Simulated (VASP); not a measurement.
# TiRh (P4/mmm) in VASP: further runs

The runs below take TiRh through electric field gradients, with PBEsol.

All numbers are computed with VASP 6.6.1; they aren't measurements. Logs are shortened: lines on timing, memory, paths and dates and some standing lists are left out, and cuts for length are marked.

## Step 1: The undisturbed crystal

It takes space group P4/mmm (No. 123, tetragonal). Conventional cell: a = 2.988 Å, b = 2.988 Å, c = 3.350 Å, α = 90.00°, β = 90.00°, γ = 90.00°. Around Ti (site symmetry 4/mmm) lie 8 Rh at 2.70 Å and 4 Ti at 2.99 Å. Rh (site symmetry 4/mmm) is surrounded by 8 Ti at 2.70 Å and 4 Rh at 2.99 Å.

## Step 2: Electric field gradients, PBEsol (volume scaled by 1.01, PAW files)

Contents of INCAR:

```
PREC     = Accurate       # precision mode
ENCUT    = 520            # plane-wave cutoff, eV
EDIFF    = 1E-8           # SCF threshold, eV
ISMEAR   = -1             # smearing method
SIGMA    = 0.05           # smearing width, eV
LREAL    = F              # projectors in reciprocal space
LASPH    = T              # aspherical terms in the spheres
NELM     = 100            # most SCF steps
ALGO     = Normal         # electronic algorithm
ISIF     = 2              # what is computed and relaxed
LWAVE    = F              # write WAVECAR
LCHARG   = F              # write CHGCAR
GGA      = PS             # functional
LEFG     = T            
NBANDS   = 20             # bands
```

Contents of KPOINTS:

```
Automatic mesh
0
Gamma
  11 11 10
```

Contents of POSCAR:

```
TiRh
1.0
    2.9979269832      0.0000000000      0.0000000000
    0.0000000000      2.9979269832      0.0000000000
    0.0000000000      0.0000000000      3.3611296499
Ti Rh
1 1
Direct
    0.5000000000      0.5000000000      0.5000000000
    0.0000000000      0.0000000000      0.0000000000
```

Potentials or basis: VASP PAW PBE potentials, release 64 (Ti_sv, Rh_pv).

On the command line:

```bash
$ cat potpaw_PBE.64/Ti_sv/POTCAR potpaw_PBE.64/Rh_pv/POTCAR > POTCAR
$ mpirun -np 1 vasp_std > vasp.out
```

OUTCAR:

```text
PREC = Accurate
   ENCUT = 520
   EDIFF = 1E-8
   ISMEAR = -1
   LREAL = F
   LASPH = T
   NELM = 100
   ISIF = 2
   GGA = PS

 ion  position               nearest neighbor table
   1  0.500  0.500  0.500-   2 2.71   2 2.71   2 2.71   2 2.71   2 2.71   2 2.71   2 2.71   2 2.71

   2  0.000  0.000  0.000-   1 2.71   1 2.71   1 2.71   1 2.71   1 2.71   1 2.71   1 2.71   1 2.71

  LATTYP: Found a simple tetragonal cell.
 ALAT       =     2.9979269832
 C/A-ratio  =     1.1211512718

  Lattice vectors:

 A1 = (   2.9979269832,   0.0000000000,   0.0000000000)
 A2 = (   0.0000000000,   2.9979269832,   0.0000000000)
 A3 = (   0.0000000000,   0.0000000000,   3.3611296499)

Analysis of symmetry for initial positions (statically):
=====================================================================
 Subroutine PRICEL returns:
 Original cell was already a primitive cell.

 Routine SETGRP: Setting up the symmetry group for a
 simple tetragonal supercell.

 Subroutine GETGRP returns: Found 16 space group operations
 (whereof 16 operations were pure point group operations)
 out of a pool of 16 trial point group operations.

The static configuration has the point symmetry D_4h.

Analysis of symmetry for dynamics (positions and initial velocities):
=====================================================================
 Subroutine PRICEL returns:
 Original cell was already a primitive cell.

 Routine SETGRP: Setting up the symmetry group for a
 simple tetragonal supercell.

 Subroutine GETGRP returns: Found 16 space group operations
 (whereof 16 operations were pure point group operations)
 out of a pool of 16 trial point group operations.

The dynamic configuration has the point symmetry D_4h.

 Subroutine INISYM returns: Found 16 space group operations
 (whereof 16 operations are pure point group operations),
 and found     1 'primitive' translations

----------------------------------------------------------------------------------------

                                     Primitive cell

  volume of cell :      30.2084

  direct lattice vectors                    reciprocal lattice vectors
     2.997926983  0.000000000  0.000000000     0.333563828  0.000000000  0.000000000
     0.000000000  2.997926983  0.000000000     0.000000000  0.333563828  0.000000000
     0.000000000  0.000000000  3.361129650     0.000000000  0.000000000  0.297519020

  length of vectors
     2.997926983  2.997926983  3.361129650     0.333563828  0.333563828  0.297519020

  position of ions in fractional coordinates (direct lattice)
     0.500000000  0.500000000  0.500000000
     0.000000000  0.000000000  0.000000000

  ion indices of the primitive-cell ions
   primitive index   ion index
                 1           1
                 2           2

----------------------------------------------------------------------------------------

 KPOINTS: Automatic mesh

Automatic generation of k-mesh.
 Grid dimensions read from file:
 generate k-points for:   11   11   10

 Generating k-lattice:

  Cartesian coordinates                     Fractional coordinates (reciprocal lattice)
     0.030323984  0.000000000  0.000000000     0.090909091  0.000000000  0.000000000
     0.000000000  0.030323984  0.000000000     0.000000000  0.090909091  0.000000000
     0.000000000  0.000000000  0.029751902     0.000000000  0.000000000  0.100000000

  Length of vectors
     0.030323984  0.030323984  0.029751902

  Shift w.r.t. Gamma in fractional coordinates (k-lattice)
     0.000000000  0.000000000  0.000000000

 Subroutine IBZKPT returns following result:
 ===========================================

 Found    126 irreducible k-points:

 Following reciprocal coordinates:
            Coordinates               Weight
  0.000000  0.000000  0.000000      1.000000
  0.090909  0.000000  0.000000      4.000000
  0.181818  0.000000  0.000000      4.000000
  0.272727  0.000000  0.000000      4.000000
  0.363636  0.000000  0.000000      4.000000
  0.454545  0.000000  0.000000      4.000000
[... 16 lines left out ...]
  0.090909  0.000000  0.100000      8.000000
  0.181818  0.000000  0.100000      8.000000
 [... further k-points ...]
   k-points           NKPTS =    126   k-points in BZ     NKDIM =    126   number of bands    NBANDS=     20
   number of dos      NEDOS =    301   number of ions     NIONS =      2
   total plane-waves  NPLWV =  16128
   dimension x,y,z NGX =    24 NGY =   24 NGZ =   28
   dimension x,y,z NGXF=    48 NGYF=   48 NGZF=   56
   ions per type =               1   1
   NGX,Y,Z   is equivalent  to a cutoff of  13.31, 13.31, 13.85 a.u.
   NGXF,Y,Z  is equivalent  to a cutoff of  26.62, 26.62, 27.70 a.u.
 SYSTEM =  unknown system
   PREC   = accura    normal or accurate (medium, high low for compatibility)
   ISTART =      0    job   : 0-new  1-cont  2-samecut
   ICHARG =      2    charge: 1-file 2-atom 10-const
   ISPIN  =      1    spin polarized calculation?
   LNONCOLLINEAR =      F non collinear calculations
   LSORBIT =      F    spin-orbit coupling
   LASPH  =      T    aspherical Exc in radial PAW
   ENCUT  =  520.0 eV  38.22 Ry    6.18 a.u.   5.57  5.57  6.25*2*pi/ulx,y,z
   NELM   =    100;   NELMIN=  2; NELMDL= -5     # of ELM steps
   EDIFF  = 0.1E-07   stopping-criterion for ELM
   LREAL  =      F    real-space projection
   EDIFFG = 0.1E-06   stopping-criterion for IOM
   NSW    =      0    number of steps for IOM
   IBRION =     -1    ionic relax: 0-MD 1-quasi-New 2-CG
   NFREE  =      0    steps in history (QN), initial steepest desc. (CG)
   ISIF   =      2    stress and relaxation
   ISYM   =      2    0-nonsym 1-usesym 2-fastsym
   POTIM  = 0.5000    time-step for ionic-motion
   TEBEG  =    0.0;   TEEND  =   0.0 temperature during run
   PSTRESS=    0.0 pullay stress
   NELECT =      27.0000    total number of electrons
   NUPDOWN=      -1.0000    fix difference up-down
   EMIN   =  10.00;   EMAX   =-10.00  energy-range for DOS
   EFERMI =   0.00;   METHOD = LEGACY
   ISMEAR =    -1;   SIGMA  =   0.05  broadening in eV -4-tet -1-fermi 0-gaus
   EFERMI_NEDOS =   21; number of points for ismear=-14 and -15
   IALGO  =     38    algorithm
   IMIX   =      4    mixing-type and parameters
     AMIX     =   0.40;   BMIX     =  1.00
     AMIX_MAG =   1.60;   BMIX_MAG =  1.00
  volume/ion in A,a.u.               =      15.10       101.93
  Fermi-wavevector in a.u.,A,eV,Ry     =   1.576959  2.980020 33.834947  2.486798
  Thomas-Fermi vector in A             =   2.677713
   LORBIT       =      0    0 simple, 1 ext, 2 COOP (PROOUT), +10 PAW based schemes
   GGA     = PS    functional components
   LHFCALC =     F    Hartree Fock is set to
   AEXX    =    0.0000 exact exchange contribution
   IVDW    =     0    specifies the selected vdW correction
   LEPSILON=     F    determine dielectric tensor
   LRPA    =     F    only Hartree local field effects (RPA)
 non-spin polarized calculation
  energy-cutoff  :      520.00
  volume of cell :       30.21
 maximum number of plane-waves:       836
 NGX is ok and might be reduce to    24
   NGX = 11   NGY = 11   NGZ = 13

 number of electron      26.9999995 magnetization

 Free energy of the ion-electron system (eV)
  ---------------------------------------------------
  ext. energy  EPLUGINS =         0.00000000
  ---------------------------------------------------
  free energy    TOTEN  =       -17.93866695 eV

  energy without entropy =      -17.91961631  energy(sigma->0) =      -17.92914163

 E-fermi :  10.4291     XC(G=0): -12.9740

 val. band max:       10.4153530295   @ k =   0.0000   0.0000   0.4000
 cond. band min:      10.4343112710   @ k =   0.2727   0.0000   0.3000
 fundamental gap:      0.0189582415
 Fermi energy:        10.4291245432

 k-point     1 :       0.0000    0.0000    0.0000
  band No.  band energies     occupation
      1     -46.8483      2.00000
      2     -36.2405      2.00000
      3     -36.2192      2.00000
      4     -36.2192      2.00000
      5     -23.1317      2.00000
      6     -23.0314      2.00000
[... 12 lines left out ...]
     19      16.8422      0.00000
     20      20.2016      0.00000

 k-point     2 :       0.0909    0.0000    0.0000
  band No.  band energies     occupation
      1     -46.8462      2.00000
      2     -36.2393      2.00000
      3     -36.2289      2.00000
      4     -36.2182      2.00000
      5     -23.1308      2.00000
      6     -23.0546      2.00000
[... 12 lines left out ...]
     19      17.4427      0.00000
     20      19.4700      0.00000

 k-point     3 :       0.1818    0.0000    0.0000
  band No.  band energies     occupation
      1     -46.8406      2.00000
      2     -36.2550      2.00000
      3     -36.2361      2.00000
      4     -36.2155      2.00000
      5     -23.1285      2.00000
      6     -23.1164      2.00000
[... 12 lines left out ...]
     19      17.8742      0.00000
     20      18.8113      0.00000

 k-point     4 :       0.2727    0.0000    0.0000
  band No.  band energies     occupation
      1     -46.8332      2.00000
      2     -36.2889      2.00000
      3     -36.2318      2.00000
      4     -36.2120      2.00000
      5     -23.1965      2.00000
      6     -23.1254      2.00000
[... 12 lines left out ...]
     19      16.1577      0.00000
     20      20.5121      0.00000

 k-point     5 :       0.3636    0.0000    0.0000
  band No.  band energies     occupation
      1     -46.8265      2.00000
      2     -36.3200      2.00000
      3     -36.2279      2.00000
      4     -36.2088      2.00000
      5     -23.2693      2.00000
      6     -23.1225      2.00000
[... 12 lines left out ...]
     19      14.7803      0.00000
     20      22.3609      0.00000
[... 353 lines left out ...]
      6     -23.2601      2.00000
[... 12 lines left out ...]
     19      13.4089      0.00000
     20      19.4794      0.00000

 k-point    22 :       0.0000    0.0000    0.1000
  band No.  band energies     occupation
      1     -46.8480      2.00000
      2     -36.2429      2.00000
      3     -36.2188      2.00000
      4     -36.2188      2.00000
      5     -23.1423      2.00000
      6     -23.0317      2.00000
[... 12 lines left out ...]
     19      16.2181      0.00000
     20      20.6161      0.00000

 k-point    23 :       0.0909    0.0000    0.1000
  band No.  band energies     occupation
      1     -46.8458      2.00000
      2     -36.2419      2.00000
      3     -36.2285      2.00000
      4     -36.2178      2.00000
      5     -23.1412      2.00000
      6     -23.0545      2.00000
[... 12 lines left out ...]
     19      16.7775      0.00000
     20      19.8690      0.00000

 k-point    24 :       0.1818    0.0000    0.1000
  band No.  band energies     occupation
      1     -46.8401      2.00000
      2     -36.2551      2.00000
      3     -36.2387      2.00000
      4     -36.2151      2.00000
      5     -23.1389      2.00000
      6     -23.1145      2.00000
[... 12 lines left out ...]
     19      17.7082      0.00000
     20      18.5607      0.00000

 [... further k-points ...]
[... 5 lines left out ...]
  --------------------------------------------------------------------------------------
  -------------------------------------------------------------------------------------
  Total       -1.7680691     -1.7680691     -1.2721437      0.0000000      0.0000000     -0.0000000
  in kB      -93.7740014    -93.7740014    -67.4713468      0.0000000      0.0000000     -0.0000000
  external PRESSURE =     -85.0064499 kB  Pullay stress =       0.0000000 kB

 VOLUME and BASIS-vectors are now :
 -----------------------------------------------------------------------------
  energy-cutoff  :      520.00
  volume of cell :       30.21
      direct lattice vectors                 reciprocal lattice vectors
     2.997926983  0.000000000  0.000000000     0.333563828  0.000000000  0.000000000
     0.000000000  2.997926983  0.000000000     0.000000000  0.333563828  0.000000000
     0.000000000  0.000000000  3.361129650     0.000000000  0.000000000  0.297519020

 POSITION                                       TOTAL-FORCE (eV/Angst)
 -----------------------------------------------------------------------------------
      1.49896      1.49896      1.68056         0.000000      0.000000      0.000000
      0.00000      0.00000      0.00000         0.000000      0.000000      0.000000
 -----------------------------------------------------------------------------------
    total drift:                                0.000000      0.000000     -0.000000

  FREE ENERGIE OF THE ION-ELECTRON SYSTEM (eV)
  ---------------------------------------------------
  free  energy   TOTEN  =       -17.9386669546 eV

  energy  without entropy=      -17.9196163110  energy(sigma->0) =      -17.92914163

 Electric field gradients (V/A^2)
---------------------------------------------------------------------
 ion       V_xx      V_yy      V_zz      V_xy      V_xz      V_yz
---------------------------------------------------------------------
   1       1.848     1.848    -3.697    -0.000    -0.000    -0.000
   2     -11.488   -11.488    22.976    -0.000    -0.000    -0.000
---------------------------------------------------------------------

 Electric field gradients after diagonalization (V/A^2)
 (convention: |V_zz| > |V_xx| > |V_yy|)
----------------------------------------------------------------------
 ion       V_xx      V_yy      V_zz     asymmetry (V_yy - V_xx)/ V_zz
----------------------------------------------------------------------
   1       1.848     1.848    -3.697       0.000
   2     -11.488   -11.488    22.976       0.000
----------------------------------------------------------------------

           NMR quadrupolar parameters

 Cq : quadrupolar parameter    Cq=e*Q*V_zz/h
 eta: asymmetry parameters     (V_yy - V_xx)/ V_zz
 Q  : nuclear electric quadrupole moment in mb (millibarn)
----------------------------------------------------------------------
 ion       Cq(MHz)       eta       Q (mb)
----------------------------------------------------------------------
   1      -0.009       0.000       1.000
   2       0.056       0.000       1.000
----------------------------------------------------------------------
```

It took 39 s on 1 thread of Intel Xeon Platinum 8559C (Emerald Rapids), shared host; peak memory 0.2 GiB.

What came out:

```
Free energy            : -17.9387 eV
Pressure               : -8.5 GPa
Band gap on the k mesh : none (metal or under the smearing width)
```

Stress tensor (GPa, compression positive):
```
-9.38  0.00  0.00
 0.00 -9.38  0.00
 0.00  0.00 -6.75
```

Levels at points of the mesh, in eV from the Fermi level:
```
           k point  band 10  band 11  band 12  band 13  band 14  band 15  band 16  band 17
(0.00, 0.00, 0.00)    -5.00    -2.40    -2.40    -1.74     0.31     1.20     2.48     2.58
(0.00, 0.00, 0.50)    -3.84    -2.22    -2.22    -1.33    -1.23    -0.46     0.75     0.75
```

Electric field gradients, principal values (V/Å²):
| atom | Vxx | Vyy | Vzz |
| --- | --- | --- | --- |
| 1 Ti | 1.848 | 1.848 | -3.697 |
| 2 Rh | -11.488 | -11.488 | 22.976 |

Caveat: the PAW data sets were made with another functional, which shifts forces and pressure a little.

(Continued in part 2 of 3.)
